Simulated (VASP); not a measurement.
# TiAs (P6_3/mmc) in VASP: notebook, part 2 of 2

VASP 6.6.1. Earlier steps stand in the parts before.

## 3. Relaxation of shape and atoms at fixed volume, r2SCAN (17.09 Å³/atom)

This run uses another cell than the first one, of 17.09 Å³/atom.

Contents of POSCAR:

```
TiAs
1.0
    3.6334991892      0.0000000000      0.0000000000
   -1.8167495946      3.1467026025      0.0000000000
    0.0000000000      0.0000000000      5.9792556798
Ti As
2 2
Direct
    0.0000000000      0.0000000000      0.5000000000
    0.0000000000      0.0000000000      0.0000000000
    0.6666666667      0.3333333333      0.7500000000
    0.3333333333      0.6666666667      0.2500000000
```

Contents of INCAR.step1:

```
PREC = Accurate ; ENCUT = 600
ISMEAR = 0 ; SIGMA = 0.1
LREAL = F ; LASPH = T
NELM = 60 ; GGA = PE
ALGO = Normal ; EDIFF = 1E-4
LWAVE = T ; LCHARG = F
```

Contents of INCAR.step2:

```
PREC = Accurate ; ENCUT = 600
EDIFF = 1E-6 ; ISMEAR = 0
SIGMA = 0.1 ; LREAL = F
LASPH = T ; NELM = 60
ALGO = Normal ; ISIF = 4
LWAVE = F ; LCHARG = F
METAGGA = R2SCAN ; LMIXTAU = T
IBRION = 2 ; NSW = 50
EDIFFG = -0.01 ; ISTART = 1
```

Contents of KPOINTS:

```
regular mesh
0
Gamma
  12 12 8
```

Potentials or basis: VASP PAW PBE potentials, release 64 (Ti_sv, As).

Run with:

```
cat potpaw_PBE.64/Ti_sv/POTCAR potpaw_PBE.64/As/POTCAR > POTCAR
cp INCAR.step1 INCAR
mpirun -np 1 vasp_std > vasp.out
cp INCAR.step2 INCAR
mpirun -np 1 vasp_std > vasp.out
```

OUTCAR:

```text
PREC = Accurate
   ENCUT = 600
   EDIFF = 1E-6
   ISMEAR = 0
   LREAL = F
   LASPH = T
   NELM = 60
   ISIF = 4
   METAGGA = R2SCAN
   IBRION = 2
   NSW = 50
   EDIFFG = -0.01
   ISTART = 1

 ion  position               nearest neighbor table
   1  0.000  0.000  0.500-   3 2.58   4 2.58   3 2.58   4 2.58   3 2.58   4 2.58
   2  0.000  0.000  0.000-   3 2.58   4 2.58   3 2.58   4 2.58   3 2.58   4 2.58
   3  0.667  0.333  0.750-   1 2.58   2 2.58   1 2.58   2 2.58   1 2.58   2 2.58
   4  0.333  0.667  0.250-   1 2.58   2 2.58   1 2.58   2 2.58   1 2.58   2 2.58

  LATTYP: Found a hexagonal cell.
 ALAT       =     3.6334991892
 C/A-ratio  =     1.6455915822

  Lattice vectors:

 A1 = (   3.6334991892,   0.0000000000,   0.0000000000)
 A2 = (  -1.8167495946,   3.1467026025,   0.0000000000)
 A3 = (   0.0000000000,   0.0000000000,   5.9792556798)

Analysis of symmetry for initial positions (statically):
=====================================================================
 Subroutine PRICEL returns:
 Original cell was already a primitive cell.

 Routine SETGRP: Setting up the symmetry group for a
 hexagonal supercell.

 Subroutine GETGRP returns: Found 24 space group operations
 (whereof 12 operations were pure point group operations)
 out of a pool of 24 trial point group operations.

The static configuration has the point symmetry D_3d.
 The point group associated with its full space group is D_6h.

Analysis of symmetry for dynamics (positions and initial velocities):
=====================================================================
 Subroutine PRICEL returns:
 Original cell was already a primitive cell.

 Routine SETGRP: Setting up the symmetry group for a
 hexagonal supercell.

 Subroutine GETGRP returns: Found 24 space group operations
 (whereof 12 operations were pure point group operations)
 out of a pool of 24 trial point group operations.

The dynamic configuration has the point symmetry D_3d.
 The point group associated with its full space group is D_6h.

 Subroutine INISYM returns: Found 24 space group operations
 (whereof 12 operations are pure point group operations),
 and found     1 'primitive' translations

----------------------------------------------------------------------------------------

                                     Primitive cell

  volume of cell :      68.3641

  direct lattice vectors                    reciprocal lattice vectors
     3.633499189  0.000000000  0.000000000     0.275216795  0.158896490  0.000000000
    -1.816749595  3.146702603  0.000000000     0.000000000  0.317792981  0.000000000
     0.000000000  0.000000000  5.979255680     0.000000000  0.000000000  0.167244897

  length of vectors
     3.633499189  3.633499189  5.979255680     0.317792981  0.317792981  0.167244897

  position of ions in fractional coordinates (direct lattice)
     0.000000000  0.000000000  0.500000000
     0.000000000  0.000000000  0.000000000
     0.666666667  0.333333333  0.750000000
     0.333333333  0.666666667  0.250000000

  ion indices of the primitive-cell ions
   primitive index   ion index
                 1           1
                 2           2
[... 36 lines left out ...]
  0.416667 -0.000000  0.000000      6.000000
[... 16 lines left out ...]
  0.250000  0.000000  0.125000     12.000000
  0.333333  0.000000  0.125000     12.000000
 [... further k-points ...]
   k-points           NKPTS =     95   k-points in BZ     NKDIM =     95   number of bands    NBANDS=     21
   number of dos      NEDOS =    301   number of ions     NIONS =      4
   total plane-waves  NPLWV =  43200
   dimension x,y,z NGX =    30 NGY =   30 NGZ =   48
   dimension x,y,z NGXF=    60 NGYF=   60 NGZF=   96
   ions per type =               2   2
   NGX,Y,Z   is equivalent  to a cutoff of  13.73, 13.73, 13.35 a.u.
   NGXF,Y,Z  is equivalent  to a cutoff of  27.45, 27.45, 26.69 a.u.
 SYSTEM =  unknown system
   PREC   = accura    normal or accurate (medium, high low for compatibility)
   ISTART =      1    job   : 0-new  1-cont  2-samecut
   ICHARG =      0    charge: 1-file 2-atom 10-const
   ISPIN  =      1    spin polarized calculation?
   LNONCOLLINEAR =      F non collinear calculations
   LSORBIT =      F    spin-orbit coupling
   LASPH  =      T    aspherical Exc in radial PAW
   ENCUT  =  600.0 eV  44.10 Ry    6.64 a.u.   7.26  7.26 11.94*2*pi/ulx,y,z
   NELM   =     60;   NELMIN=  2; NELMDL=  0     # of ELM steps
   EDIFF  = 0.1E-05   stopping-criterion for ELM
   LREAL  =      F    real-space projection
   EDIFFG = -.1E-01   stopping-criterion for IOM
   NSW    =     50    number of steps for IOM
   IBRION =      2    ionic relax: 0-MD 1-quasi-New 2-CG
   NFREE  =      1    steps in history (QN), initial steepest desc. (CG)
   ISIF   =      4    stress and relaxation
   ISYM   =      2    0-nonsym 1-usesym 2-fastsym
   POTIM  = 0.5000    time-step for ionic-motion
   TEBEG  =    0.0;   TEEND  =   0.0 temperature during run
   PSTRESS=    0.0 pullay stress
   NELECT =      34.0000    total number of electrons
   NUPDOWN=      -1.0000    fix difference up-down
   EMIN   =  10.00;   EMAX   =-10.00  energy-range for DOS
   EFERMI =   0.00;   METHOD = LEGACY
   ISMEAR =     0;   SIGMA  =   0.10  broadening in eV -4-tet -1-fermi 0-gaus
   EFERMI_NEDOS =   21; number of points for ismear=-14 and -15
   IALGO  =     38    algorithm
   IMIX   =      4    mixing-type and parameters
     AMIX     =   0.40;   BMIX     =  1.00
     AMIX_MAG =   1.60;   BMIX_MAG =  1.00
  volume/ion in A,a.u.               =      17.09       115.34
  Fermi-wavevector in a.u.,A,eV,Ry     =   1.297055  2.451079 22.889796  1.682353
  Thomas-Fermi vector in A             =   2.428472
   LORBIT       =      0    0 simple, 1 ext, 2 COOP (PROOUT), +10 PAW based schemes
   METAGGA = R2SCAN    functional components
   LHFCALC =     F    Hartree Fock is set to
   AEXX    =    0.0000 exact exchange contribution
   IVDW    =     0    specifies the selected vdW correction
   LEPSILON=     F    determine dielectric tensor
   LRPA    =     F    only Hartree local field effects (RPA)
 conjugate gradient relaxation of ions
 non-spin polarized calculation
 Gauss-broadening in eV      SIGMA  =   0.10
  energy-cutoff  :      600.00
  volume of cell :       68.36
 maximum number of plane-waves:      2301
 NGX is ok and might be reduce to    30
   NGX = 15   NGY = 15   NGZ = 23

--------------------------------------- Ionic step        1  -------------------------------------------

 number of electron      33.9999987 magnetization

 Free energy of the ion-electron system (eV)
  ---------------------------------------------------
  ext. energy  EPLUGINS =         0.00000000
  ---------------------------------------------------
  free energy    TOTEN  =       -59.53343898 eV

  energy without entropy =      -59.51790485  energy(sigma->0) =      -59.52567191

------------------------ aborting loop because EDIFF is reached ----------------------------------------

  FORCE on cell =-STRESS in cart. coord.  units (eV):
  Direction    XX          YY          ZZ          XY          YZ          ZX
  --------------------------------------------------------------------------------------
  -------------------------------------------------------------------------------------
  Total        1.7832130      1.7832130      2.1697447      0.0000000      0.0000000      0.0000000
  in kB       41.7913025     41.7913025     50.8500437      0.0000000      0.0000000      0.0000000
  external PRESSURE =      44.8108829 kB  Pullay stress =       0.0000000 kB
[... 63 lines left out ...]
--------------------------------------- Ionic step        3  -------------------------------------------

 number of electron      33.9999992 magnetization

 Free energy of the ion-electron system (eV)
  ---------------------------------------------------
  ext. energy  EPLUGINS =         0.00000000
  ---------------------------------------------------
  free energy    TOTEN  =       -59.53492174 eV

  energy without entropy =      -59.51939787  energy(sigma->0) =      -59.52715981

 E-fermi :   8.1145     XC(G=0): -11.8974

 val. band max:        8.1111823269   @ k =   0.1667   0.0833   0.5000
 cond. band min:       8.1193611099   @ k =   0.0833   0.0833   0.1250
 fundamental gap:      0.0081787830
 Fermi energy:         8.1144630503

 k-point     1 :       0.0000    0.0000    0.0000
  band No.  band energies     occupation
      1     -51.6971      2.00000
      2     -51.6669      2.00000
      3     -26.9693      2.00000
      4     -26.9693      2.00000
      5     -26.9639      2.00000
      6     -26.9368      2.00000
[... 565 lines left out ...]
     20       9.4710      0.00000
     21       9.6231      0.00000

 [... further k-points ...]

------------------------ aborting loop because EDIFF is reached ----------------------------------------

  FORCE on cell =-STRESS in cart. coord.  units (eV):
  Direction    XX          YY          ZZ          XY          YZ          ZX
  --------------------------------------------------------------------------------------
  -------------------------------------------------------------------------------------
  Total        1.8472631      1.8472631      1.8400672      0.0000000      0.0000000     -0.0000000
  in kB       43.2923783     43.2923783     43.1237348      0.0000000      0.0000000     -0.0000000
  external PRESSURE =      43.2361638 kB  Pullay stress =       0.0000000 kB
[... 19 lines left out ...]
  FREE ENERGIE OF THE ION-ELECTRON SYSTEM (eV)
  ---------------------------------------------------
  free  energy   TOTEN  =       -59.5349217443 eV

  energy  without entropy=      -59.5193978745  energy(sigma->0) =      -59.52715981

 reached required accuracy - stopping structural energy minimisation
```

Wall time 35 min (1 thread of Oxide Virtual Turin-like, shared host); peak memory 0.3 GiB.

Results:

```yaml
Free_energy: -59.5349 eV
Energy_gained_by_relaxing: 0.4 meV/atom
Ionic_steps: 3
Pressure_after_relaxing: 4.3 GPa
Band_gap_on_the_k_mesh: zero (bands 17 and 18 overlap by 0.95 eV)
```

The path:
```tsv
step	energy change (eV)	largest force (eV/Å)	pressure (GPa)	volume (Å³)
1	0.0000	0.0000	4.48	68.36
2	-0.0009	0.0000	4.43	68.36
3	-0.0015	0.0000	4.32	68.36
```

Final structure:
```yaml
crystal:
  lattice:
    - [3.62027, 0.00000, 0.00000]
    - [-1.81013, 3.13524, 0.00000]
    - [0.00000, 0.00000, 6.02305]
  atoms:
    - { symbol: Ti, position: [0.00000, 0.00000, 0.50000] }
    - { symbol: Ti, position: [0.00000, 0.00000, 0.00000] }
    - { symbol: As, position: [0.66667, 0.33333, 0.75000] }
    - { symbol: As, position: [0.33333, 0.66667, 0.25000] }
```

Levels at points of the mesh, in eV from the Fermi level:
| k point | band 15 | band 16 | band 17 | band 18 | band 19 | band 20 |
| --- | --- | --- | --- | --- | --- | --- |
| (0.00, 0.00, 0.00) | -0.16 | -0.16 | -0.13 | -0.13 | 0.52 | 0.77 |
| (0.50, 0.00, 0.00) | -3.26 | -1.67 | -1.65 | 0.57 | 1.02 | 1.24 |
| (0.00, 0.00, 0.50) | -2.25 | -2.25 | 0.47 | 0.47 | 0.47 | 0.47 |
| (0.50, 0.00, 0.50) | -2.62 | -2.62 | -0.40 | -0.40 | 1.38 | 1.38 |

Caveat: the PAW data sets were made with another functional, which shifts forces and pressure a little.
